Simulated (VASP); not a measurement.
A run of VASP 6.6.1 is set up as follows.

Contents of INCAR:

```
PREC     = Accurate       # precision mode
ENCUT    = 520            # plane-wave cutoff, eV
EDIFF    = 1E-6           # SCF threshold, eV
ISMEAR   = -1             # smearing method
SIGMA    = 0.15           # smearing width, eV
LREAL    = False          # projectors in reciprocal space
LASPH    = True           # aspherical terms in the spheres
NELM     = 80             # most SCF steps
ALGO     = Normal         # electronic algorithm
ISIF     = 2              # what is computed and relaxed
LWAVE    = False          # write WAVECAR
LCHARG   = False          # write CHGCAR
GGA      = PS             # functional
NBANDS   = 32             # bands
```

KPOINTS

```
Automatic mesh
0
Gamma
  10 10 3
```

The input POSCAR:

```
Cu3Ge
1.0
    2.7509233966      0.0000000000      0.0000000000
   -1.3754617034      2.3823695476      0.0000000000
    0.0000000000      0.0000000000      8.3378309506
Cu Ge
3 1
Direct
    0.0000000000      0.0000000000      0.5000000000
    0.6666666667      0.3333333333      0.7423080000
    0.6666666667      0.3333333333      0.2576920000
    0.0000000000      0.0000000000      0.0000000000
```

Potentials or basis: VASP PAW PBE potentials, release 64 (Cu, Ge_d).

Launch:

```console
$ cat potpaw_PBE.64/Cu/POTCAR potpaw_PBE.64/Ge_d/POTCAR > POTCAR
$ mpirun -np 1 vasp_std > vasp.out
```

Problem. What does it give for the largest force?

Solution. 0.113 eV/Å.

Problem. Predict the pressure.

Solution. -7.2 GPa.

Forces in eV/Å, atoms in the order of the input:
```
Cu   0.000  0.000  0.000
Cu   0.000  0.000 -0.113
Cu   0.000  0.000  0.113
Ge   0.000  0.000  0.000
```

Caveat: the PAW data sets were made with another functional, which shifts forces and pressure a little.

The PBEsol single point behind this (4 atoms in its input) took 45 s of wall time on one MPI rank of Intel Xeon 6975P-C. The host was shared with other jobs.
